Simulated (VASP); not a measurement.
Wanted: the native input for a VASP 6.6.1 run.

| Property | Result |
| --- | --- |
| Task | single point |
| Functional | PBE |
| Potentials or basis | VASP PAW PBE potentials, release 64 (Te, Pd) |
| Cutoff | 520 eV |
| k mesh | 6 × 6 × 4 |
| Occupations | fermi-dirac, width 0.02 eV |
| Spin | no spin polarisation |
| Dipole correction | no |
| Further INCAR settings | ALGO = Normal; EDIFF = 1e-06; NBANDS = 24 |

The structure of TePd lies in POSCAR:

```
TePd
1.0
    4.2141600954      0.0000000000      0.0000000000
   -2.1070800477      3.6495696982      0.0000000000
    0.0000000000      0.0000000000      5.7374914415
Te Pd
2 2
Direct
    0.3333333333      0.6666666667      0.2500000000
    0.6666666667      0.3333333333      0.7500000000
    0.0000000000      0.0000000000      0.0000000000
    0.0000000000      0.0000000000      0.5000000000
```

The input as run:

INCAR

```
SYSTEM = TePd
ALGO = Normal ; EDIFF = 1E-6
ENCUT = 520 ; GGA = PE
ISIF = 2 ; ISMEAR = -1
LASPH = .TRUE. ; LCHARG = .FALSE.
LREAL = .FALSE. ; LWAVE = .FALSE.
NBANDS = 24 ; NELM = 100
PREC = Accurate ; SIGMA = 0.02
```

KPOINTS

```
k-points
0
G
  6 6 4
  0 0 0
```

Potentials or basis: VASP PAW PBE potentials, release 64 (Te, Pd).

Run with:

```sh
$ cat potpaw_PBE.64/Te/POTCAR potpaw_PBE.64/Pd/POTCAR > POTCAR
$ mpirun -np 1 vasp_std > vasp.out
```

Results of the run:

```
Pressure               : -0.2 GPa
Band gap on the k mesh : none (metal or under the smearing width)
```

Run time: 34 s on 1 thread of AMD EPYC 9R45 96-Core Processor (Zen 5), with other jobs on the host, peak memory 0.19 GiB.
